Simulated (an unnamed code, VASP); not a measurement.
# SrTiO3: VASP beside the unnamed code, part 2 of 2

Wanted: the spread between two codes on one cell, functional and k mesh.

VASP 6.6.1 and the unnamed code.

So far: The starting structure; VASP: single point, PBE with D3(BJ).

## (3) the unnamed code: single point, PBE with D3(BJ)

Level of this step: the unnamed code beside VASP: Kohn-Sham DFT, plane waves, PBE with D3(BJ) (unnamed code).

The unnamed code runs on its default PAW (the set named soft_2) files.

The same cell, functional, mesh and smearing now go to the unnamed code, which takes its cutoff from its data sets.

Input file input.yaml:

```yaml
crystal:
  lattice:
    - [7.81, 0.0, 0.0]
    - [0.0, 5.5225039611, 0.0]
    - [0.0, 0.0, 26.0631299513]
  atoms:
    - { symbol: O, position: [0.25, 0.25, 0.29505282] }
    - { symbol: O, position: [0.75, 0.25, 0.29505282] }
    - { symbol: O, position: [0.25, 0.75, 0.29505282] }
    - { symbol: O, position: [0.75, 0.75, 0.29505282] }
    - { symbol: O, position: [0.0, 0.0, 0.3480252] }
    - { symbol: O, position: [0.5, 0.0, 0.3480252] }
    - { symbol: O, position: [0.25, 0.75, 0.40099758] }
    - { symbol: O, position: [0.75, 0.75, 0.40099758] }
    - { symbol: O, position: [0.25, 0.25, 0.40099758] }
    - { symbol: O, position: [0.75, 0.25, 0.40099758] }
    - { symbol: O, position: [0.0, 0.5, 0.4577485039] }
    - { symbol: O, position: [0.5, 0.5, 0.4577485039] }
    - { symbol: O, position: [0.25, 0.2537396039, 0.5150001041] }
    - { symbol: O, position: [0.75, 0.2537396039, 0.5150001041] }
    - { symbol: O, position: [0.25, 0.7462603961, 0.5150001041] }
    - { symbol: O, position: [0.75, 0.7462603961, 0.5150001041] }
    - { symbol: O, position: [0.0, 0.0, 0.5781947859] }
    - { symbol: O, position: [0.5, 0.0, 0.5781947859] }
    - { symbol: Sr, position: [0.0, 0.5, 0.3480252] }
    - { symbol: Sr, position: [0.5, 0.5, 0.3480252] }
    - { symbol: Sr, position: [0.0, 0.0, 0.4434681552] }
    - { symbol: Sr, position: [0.5, 0.0, 0.4434681552] }
    - { symbol: Sr, position: [0.0, 0.5, 0.5517792217] }
    - { symbol: Sr, position: [0.5, 0.5, 0.5517792217] }
    - { symbol: Ti, position: [0.25, 0.0, 0.3480252] }
    - { symbol: Ti, position: [0.75, 0.0, 0.3480252] }
    - { symbol: Ti, position: [0.25, 0.5, 0.4480800988] }
    - { symbol: Ti, position: [0.75, 0.5, 0.4480800988] }
    - { symbol: Ti, position: [0.25, 0.0, 0.5592867079] }
    - { symbol: Ti, position: [0.75, 0.0, 0.5592867079] }
hamiltonian:
  xc: pbe
  pseudopotentials: { kind: paw }
  dispersion: d3bj
kpoints:
  mp_grid: { grid: [2, 3, 1] }
scf:
  occupations: { method: gaussian, width: 0.05 }
  n_extra_bands: 11
efield:
  axis: 3
  dipole_correction: true
  ramp_width: 0.04
output:
  forces: true
  eigenvalues: true
```

The run is started by

```
$ dft run input.yaml --threads 8 --pin off --max-ram 18432MiB --backend cpu --events-out ev --progress --plain --runs-dir out
```

Numbers of over 12 decimals in the logs are rounded to 6 here.

The program printed:

```text
scf.n_extra_bands = 11 over 120 filled bands (N_el = 240.0): the run solves 131 bands
Engine: dft, aarch64-unknown-linux-gnu
Pseudopotentials: kind: paw
Pseudopotential: O, paw, valence charge 6, recommended cutoff 420 eV (normal), O.paw
Pseudopotential: Sr, paw, valence charge 10, recommended cutoff 420 eV (normal), Sr.paw
Pseudopotential: Ti, paw, valence charge 12, recommended cutoff 420 eV (normal), Ti.paw
Functional definition: PBE
  parameter kappa = 0.804
  parameter beta = 0.066725
  exchange = pbe_x(kappa = kappa, mu = beta*pi^2/3)
  correlation = pbe_c(beta = beta)
Crystal: 30 atoms, lattice volume = 1124.122 Å³
Basis set: ecut = 420 eV, 21923 PW (Γ), exchange–correlation on 108×80×360 points (8 copies of the dense FFT grid, shifted against one another)
Bands: 131, of which v1, the nominal top of the filled ones, is band 120 counted from 1 (119 counted from 0)
Symmetry: 8 space group operations
Space group: Pmm2 (ITA 25), of the structure as read, at distance tolerance 1.0e-4 Å
k-points: 4 of 6
Non-local potential: O, projectors of the file, l = 0: 2, l = 1: 2, l = 2: 1
Non-local potential: Sr, projectors of the file, l = 0: 3, l = 1: 2, l = 2: 2
Non-local potential: Ti, projectors of the file, l = 0: 3, l = 1: 2, l = 2: 3, l = 3: 1
PAW form: soft (Blöchl's): semilocal exchange-correlation on the pseudo side does not see the compensation charge
PAW one-centre angular grid: O, 110 points (default); XC on 64 Gauss nodes
PAW one-centre angular grid: Sr, 110 points (default); XC on 64 Gauss nodes
PAW one-centre angular grid: Ti, 590 points (default); XC on 64 Gauss nodes
Initial density: superposition of atomic densities (neutral atoms: chi_scale 0, normalization atom), corrected by the library's trained network
Initial wavefunctions: pseudopotential atomic-orbital guess
Functional: x = pbe(κ = 0.804, μ = 0.219515), c = pbe(β = 0.066725)
SCF iter   1: F=—  HF=-46515.870440 eV  |F-HF|=—  |Δ(HF+E_count)|=         —  Δρ=2.16e-2  dr2=3.69e1  ethr=1.77e-3  p=1.202 e·Å  D=1.94e-1 V/Å  ΔV_dip=-5.04 eV  dr2_dipole=1.49e1  V_vac-E_F(+/−)=3.20/8.24 eV  ⟨swp⟩=8.2  Hψ=2848  notcnv=0
efield: sawtooth ramp at fractional position 0.9166 (placed from the atoms, in the widest stretch of the axis that holds none; the zero of the levels goes with the place), width 0.0400; the density the first Hamiltonian is built on has a dipole p = 1.202 e·Å; the dipole correction subtracts the counter field D = 1.94e-1 V/Å, which shifts the + side's vacuum level by -5.04 eV against the − side's; the planar-averaged density in the ramp window peaks in size at 1.6e-6 e/Å³
preconditioner: auto → LDOS  [metal: Δε(μ)=0.037 eV  Ē_g=10.316 eV  σ=0.050 eV  W_gap=0.39  n_scr=182 (ndim 8)  ℏωp=14.9 eV  f_vac=0.620  D(μ)=9.78/eV (n_scr^D=34)  β→1.0]
SCF iter   2: F=—  HF=-46515.978058 eV  |F-HF|=—  |Δ(HF+E_count)|=   1.08e-1  Δρ=5.00e-2  dr2=1.60e2  ethr=1.77e-3  p=1.392 e·Å  D=2.24e-1 V/Å  ΔV_dip=-5.84 eV  dr2_dipole=4.99e1  V_vac-E_F(+/−)=3.16/9.00 eV  ⟨swp⟩=3.0  Hψ=802  notcnv=0  defer=13  recentre
SCF iter   3: F=—  HF=-46515.598625 eV  |F-HF|=—  |Δ(HF+E_count)|=   3.79e-1  Δρ=1.16e-2  dr2=1.12e1  ethr=1.77e-3  p=1.252 e·Å  D=2.02e-1 V/Å  ΔV_dip=-5.25 eV  dr2_dipole=4.38e0  V_vac-E_F(+/−)=3.07/8.33 eV  ⟨swp⟩=3.0  Hψ=779  notcnv=0  defer=11
SCF iter   4: F=—  HF=-46515.416088 eV  |F-HF|=—  |Δ(HF+E_count)|=   1.83e-1  Δρ=7.48e-3  dr2=4.49e0  ethr=1.77e-3  p=1.311 e·Å  D=2.11e-1 V/Å  ΔV_dip=-5.50 eV  dr2_dipole=1.76e0  V_vac-E_F(+/−)=3.04/8.54 eV  ⟨swp⟩=2.0  Hψ=525  notcnv=0  defer=11
SCF iter   5: F=—  HF=-46515.292456 eV  |F-HF|=—  |Δ(HF+E_count)|=   1.24e-1  Δρ=6.26e-3  dr2=3.41e0  ethr=1.77e-3  p=1.369 e·Å  D=2.20e-1 V/Å  ΔV_dip=-5.74 eV  dr2_dipole=1.36e0  V_vac-E_F(+/−)=3.00/8.74 eV  ⟨swp⟩=1.5  Hψ=612  notcnv=0  defer=11
SCF iter   6: F=—  HF=-46515.206669 eV  |F-HF|=—  |Δ(HF+E_count)|=   8.58e-2  Δρ=3.49e-3  dr2=1.18e-1  ethr=1.42e-3  p=1.442 e·Å  D=2.32e-1 V/Å  ΔV_dip=-6.05 eV  dr2_dipole=1.76e-2  V_vac-E_F(+/−)=2.87/8.92 eV  ⟨swp⟩=1.8  Hψ=561  notcnv=0  defer=11
SCF iter   7: F=—  HF=-46515.198193 eV  |F-HF|=—  |Δ(HF+E_count)|=   8.48e-3  Δρ=8.87e-4  dr2=2.29e-2  ethr=4.92e-5  p=1.440 e·Å  D=2.32e-1 V/Å  ΔV_dip=-6.04 eV  dr2_dipole=8.65e-3  V_vac-E_F(+/−)=2.86/8.90 eV  ⟨swp⟩=2.5  Hψ=866  notcnv=0  defer=12
SCF iter   8: F=—  HF=-46515.198701 eV  |F-HF|=—  |Δ(HF+E_count)|=   5.08e-4  Δρ=9.59e-4  dr2=5.01e-2  ethr=9.53e-6  p=1.453 e·Å  D=2.34e-1 V/Å  ΔV_dip=-6.10 eV  dr2_dipole=1.54e-2  V_vac-E_F(+/−)=2.81/8.91 eV  ⟨swp⟩=2.0  Hψ=789  notcnv=0  defer=12
SCF iter   9: F=—  HF=-46515.198945 eV  |F-HF|=—  |Δ(HF+E_count)|=   2.44e-4  Δρ=9.74e-4  dr2=9.57e-2  ethr=9.53e-6  p=1.457 e·Å  D=2.35e-1 V/Å  ΔV_dip=-6.11 eV  dr2_dipole=3.47e-2  V_vac-E_F(+/−)=2.79/8.91 eV  ⟨swp⟩=2.0  Hψ=638  notcnv=0  defer=12
SCF iter  10: F=—  HF=-46515.198770 eV  |F-HF|=—  |Δ(HF+E_count)|=   1.75e-4  Δρ=7.42e-4  dr2=4.65e-2  ethr=9.53e-6  p=1.453 e·Å  D=2.34e-1 V/Å  ΔV_dip=-6.10 eV  dr2_dipole=1.91e-2  V_vac-E_F(+/−)=2.80/8.89 eV  ⟨swp⟩=1.8  Hψ=517  notcnv=0  defer=12
SCF iter  11: F=—  HF=-46515.198705 eV  |F-HF|=—  |Δ(HF+E_count)|=   6.51e-5  Δρ=6.84e-4  dr2=4.93e-2  ethr=9.53e-6  p=1.463 e·Å  D=2.35e-1 V/Å  ΔV_dip=-6.14 eV  dr2_dipole=2.00e-2  V_vac-E_F(+/−)=2.77/8.90 eV  ⟨swp⟩=1.0  Hψ=512  notcnv=0  defer=12
SCF iter  12: F=—  HF=-46515.199463 eV  |F-HF|=—  |Δ(HF+E_count)|=   7.58e-4  Δρ=1.25e-3  dr2=1.56e-1  ethr=9.53e-6  p=1.466 e·Å  D=2.36e-1 V/Å  ΔV_dip=-6.15 eV  dr2_dipole=6.31e-2  V_vac-E_F(+/−)=2.75/8.91 eV  ⟨swp⟩=1.0  Hψ=512  notcnv=0  defer=12  recentre
SCF iter  13: F=—  HF=-46515.198603 eV  |F-HF|=—  |Δ(HF+E_count)|=   8.60e-4  Δρ=4.39e-4  dr2=1.95e-2  ethr=9.53e-6  p=1.464 e·Å  D=2.36e-1 V/Å  ΔV_dip=-6.14 eV  dr2_dipole=8.03e-3  V_vac-E_F(+/−)=2.76/8.90 eV  ⟨swp⟩=1.5  Hψ=519  notcnv=0  defer=12
SCF iter  14: F=—  HF=-46515.198397 eV  |F-HF|=—  |Δ(HF+E_count)|=   2.06e-4  Δρ=6.82e-5  dr2=3.28e-4  ethr=8.11e-6  p=1.464 e·Å  D=2.36e-1 V/Å  ΔV_dip=-6.14 eV  dr2_dipole=1.40e-4  V_vac-E_F(+/−)=2.76/8.90 eV  ⟨swp⟩=1.5  Hψ=610  notcnv=0  defer=12
SCF iter  15: F=—  HF=-46515.198395 eV  |F-HF|=—  |Δ(HF+E_count)|=   2.03e-6  Δρ=4.15e-5  dr2=7.73e-5  ethr=1.37e-7  p=1.463 e·Å  D=2.36e-1 V/Å  ΔV_dip=-6.14 eV  dr2_dipole=3.10e-5  V_vac-E_F(+/−)=2.76/8.90 eV  ⟨swp⟩=2.0  Hψ=845  notcnv=0  defer=12
SCF iter  16: F=—  HF=-46515.197468 eV  |F-HF|=—  |Δ(HF+E_count)|=   9.27e-4  Δρ=2.51e-5  dr2=3.72e-5  ethr=3.22e-8  p=1.463 e·Å  D=2.35e-1 V/Å  ΔV_dip=-6.14 eV  dr2_dipole=1.23e-5  V_vac-E_F(+/−)=2.76/8.90 eV  ⟨swp⟩=2.0  Hψ=916  notcnv=0  defer=12
SCF iter  17: F=—  HF=-46515.197469 eV  |F-HF|=—  |Δ(HF+E_count)|=   1.10e-6  Δρ=1.42e-5  dr2=1.86e-5  ethr=1.55e-8  p=1.463 e·Å  D=2.35e-1 V/Å  ΔV_dip=-6.14 eV  dr2_dipole=7.15e-6  V_vac-E_F(+/−)=2.76/8.90 eV  ⟨swp⟩=1.0  Hψ=512  notcnv=0  defer=12
SCF iter  18: F=—  HF=-46515.197470 eV  |F-HF|=—  |Δ(HF+E_count)|=   9.73e-7  Δρ=5.93e-6  dr2=1.32e-6  ethr=7.76e-9  p=1.463 e·Å  D=2.35e-1 V/Å  ΔV_dip=-6.14 eV  dr2_dipole=1.93e-7  V_vac-E_F(+/−)=2.76/8.90 eV  ⟨swp⟩=1.2  Hψ=536  notcnv=0  defer=12
SCF iter  19: F=—  HF=-46515.197470 eV  |F-HF|=—  |Δ(HF+E_count)|=   3.19e-8  Δρ=1.96e-6  dr2=1.50e-7  ethr=5.52e-10  p=1.463 e·Å  D=2.35e-1 V/Å  ΔV_dip=-6.14 eV  dr2_dipole=4.13e-8  V_vac-E_F(+/−)=2.76/8.90 eV  ⟨swp⟩=3.0  Hψ=851  notcnv=0  defer=12
SCF iter  20: F=-46515.197470 eV  HF=-46515.197470 eV  |F-HF|=3.50e-8  |Δ(HF+E_count)|=   1.37e-7  Δρ=1.10e-6  dr2=3.14e-8  ethr=4.17e-11  p=1.463 e·Å  D=2.35e-1 V/Å  ΔV_dip=-6.14 eV  dr2_dipole=2.16e-9  V_vac-E_F(+/−)=2.76/8.90 eV  ⟨swp⟩=15.0  Hψ=2914  notcnv=0
SCF 1 converged in 20 iterations: F = -46515.197470 eV  dr2 = 3.14e-8
  greatest PAW one-centre occupation: 0.999 electrons in one spin orbital (limit 2), on the Ti atom at site 25 (counted from 0), in its partial waves of l = 0
SCF converged after 20 iterations
Free energy (F): -46515.197470 eV
Harris-Foulkes:  -46515.197470 eV  (|F-HF|=3.50e-8)
Internal energy: -46515.161988 eV  (E = F + TS)
E sigma→0 (E₀):  -46515.179729 eV
Entropy (-TS):   -0.035482 eV (-1.183 meV/atom)
Fermi energy:    -0.123204 eV
Dipole field:    D = 0.235418 V/Å  (p = 1.462487 e·Å, saw-weighted, corrected)
Work function:   Φ+ = 2.7624 eV   Φ− = 8.8981 eV
Levels:          The Fermi level and band energies are counted from a zero that moves with the ramp; work functions are not
--- Per-component energies (eV) ---
  E_band       = -4056.859895
  E_kinetic    = 6264.216926
  E_local      = -258911.140041  (includes V_loc(G=0)·N_el)
  E_nonlocal   = 2102.735893
  E_hartree    = 125896.661775
  E_xc         = -2964.829450
  E_vxc        = -3414.234556  (∫ρ·V_xc dr)
  E_paw        = -25284.061280  (= ΣΔE_a)
  E_vpaw       = -1890.405736  (= ΣTr[D̂ρ^β])
  E_aug_tail   = 0.044166  (compensation charges beyond the density's cutoff)
  E_efield     = 0.172148  (sawtooth field / dipole correction)
  E_vefield    = -1.361322  (∫n·V_field dr)
  E_ewald      = 106386.749881
  E_disp       = -5.712006  (pairwise vdW)
  E_smearing   = -0.035482  (= −TS)
  E_closure    = -0.000000  (closes the sum)
  Σ components = -46515.197470   (vs F -46515.197470, Δ=0.00e0)
--- Forces (eV/Å), atoms counted from 1 ---
  atom   1  O      0.00000000    -0.67015271     2.37945909
  atom   2  O      0.00000000    -0.67015271     2.37945909
  atom   3  O      0.00000000     0.67015271     2.37945909
  atom   4  O      0.00000000     0.67015271     2.37945909
  atom   5  O      0.00000000     0.00000000     2.49045971
  atom   6  O      0.00000000     0.00000000     2.49045971
  atom   7  O      0.00000000    -1.28054615     2.63365125
  atom   8  O      0.00000000    -1.28054615     2.63365125
  atom   9  O      0.00000000     1.28054615     2.63365125
  atom  10  O      0.00000000     1.28054615     2.63365125
  atom  11  O     -0.00000000     0.00000000    -0.00173421
  atom  12  O     -0.00000000     0.00000000    -0.00173421
  atom  13  O      0.00000000    -0.09954884     0.12695895
  atom  14  O      0.00000000    -0.09954884     0.12695895
  atom  15  O      0.00000000     0.09954884     0.12695895
  atom  16  O      0.00000000     0.09954884     0.12695895
  atom  17  O     -0.00000000     0.00000000    -0.03443679
  atom  18  O     -0.00000000     0.00000000    -0.03443679
  atom  19  Sr    -0.00000000     0.00000000    -3.49271209
  atom  20  Sr    -0.00000000     0.00000000    -3.49271209
  atom  21  Sr    -0.00000000     0.00000000    -0.05567303
  atom  22  Sr    -0.00000000     0.00000000    -0.05567303
  atom  23  Sr    -0.00000000     0.00000000    -0.05010814
  atom  24  Sr    -0.00000000     0.00000000    -0.05010814
  atom  25  Ti    -0.00000000     0.00000000    -8.80850803
  atom  26  Ti    -0.00000000     0.00000000    -8.80850803
  atom  27  Ti    -0.00000000     0.00000000    -0.16365489
  atom  28  Ti    -0.00000000     0.00000000    -0.16365489
  atom  29  Ti    -0.00000000     0.00000000    -0.16375693
  atom  30  Ti    -0.00000000     0.00000000    -0.16375693
  max |Σ_I F_I| component: 2.84e-5 eV/Å
--- Band table (eV) ---
  k-point 0: bands = [... 116 lower, -0.3893, -0.3171, -0.1030, -0.0710, 0.0080, 0.3165, 0.3972, 0.4495, ... 7 higher]
  k-point 1: bands = [... 116 lower, -0.2779, -0.2362, -0.1820, -0.1656, -0.0761, -0.0639, 0.1351, 0.1751, ... 7 higher]
  k-point 2: bands = [... 116 lower, -0.2327, -0.2327, -0.0834, -0.0834, 0.2718, 0.2718, 0.3566, 0.3566, ... 7 higher]
  k-point 3: bands = [... 116 lower, -0.2416, -0.2416, -0.1970, -0.1970, -0.1646, -0.1646, 0.1790, 0.1790, ... 7 higher]
```

Elapsed: 15 s, on 8 threads of Arm Neoverse V1, shared host; peak memory 2.6 GiB.

## (4) Differences

Known differences besides the potentials themselves: the data sets hold 240 valence electrons in the unnamed code (default PAW (the set named soft_2) files) and 228 in VASP; the cutoff is 420 eV in the unnamed code and 400 eV in VASP (PREC = Normal, projectors in real space); VASP leaves aspherical gradient terms in its spheres out (LASPH is not set), the unnamed code keeps them. Total energies have different zeros and are not compared.

The two programs side by side:

| quantity | unnamed code | VASP | difference |
| --- | --- | --- | --- |
| work function, lower of the two faces (eV) | 2.76 | 2.75 | +0.01 |
| work function, higher of the two faces (eV) | 8.90 | 8.91 | -0.02 |

Forces on 10 of the 30 atoms, those with the largest forces and the largest differences (eV/Å; atoms numbered as in POSCAR):

```csv
atom,"unnamed code x, y, z","VASP x, y, z"
O7,"0.000, -1.281, 2.634","0.000, -1.243, 2.629"
O8,"0.000, -1.281, 2.634","0.000, -1.243, 2.629"
O9,"0.000, 1.281, 2.634","0.000, 1.243, 2.629"
Sr19,"0.000, 0.000, -3.493","0.000, 0.000, -3.503"
Sr20,"0.000, 0.000, -3.493","0.000, 0.000, -3.503"
Ti25,"0.000, 0.000, -8.809","0.000, 0.000, -8.821"
Ti26,"0.000, 0.000, -8.809","0.000, 0.000, -8.821"
Ti28,"0.000, 0.000, -0.164","0.000, 0.000, -0.019"
Ti29,"0.000, 0.000, -0.164","0.000, 0.000, 0.013"
Ti30,"0.000, 0.000, -0.164","0.000, 0.000, 0.013"
```

The forces differ by 52 meV/Å r.m.s., which is 3.1 % of the r.m.s. force of 1.66 eV/Å (both taken over all components). VASP's log warns that it found no field-free region in the vacuum, so its work functions are uncertain.

## (5) What came out

| Property | Result |
| --- | --- |
| r.m.s. force difference (single point, PBE with D3(BJ)) | 3.1 % of the r.m.s. force |

What this shows: The r.m.s. force difference is 3.1 % of the r.m.s. force (single point, PBE with D3(BJ)), at about the 3 % picked in this series as the mark of a large difference. What causes the difference of the single point, PBE with D3(BJ) pair stays open here. 2 further runs of this series are not shown here. Such differences can come from data sets, numerical settings and the points named under the comparisons, not from the functional's error against experiment.

[Lines on the potential files, build, host, timing and source positions are cut from VASP's logs without a mark.]

[Logs are printed without paths, hosts, clocks, repeated set-up lines and the standing remarks that a program may print on its own settings, such as how far it seeks lower states.]

[Hosts, paths, dates, database ids (printed as entryN), source tags and the programs' standing remarks are cut or masked in the printed files.]
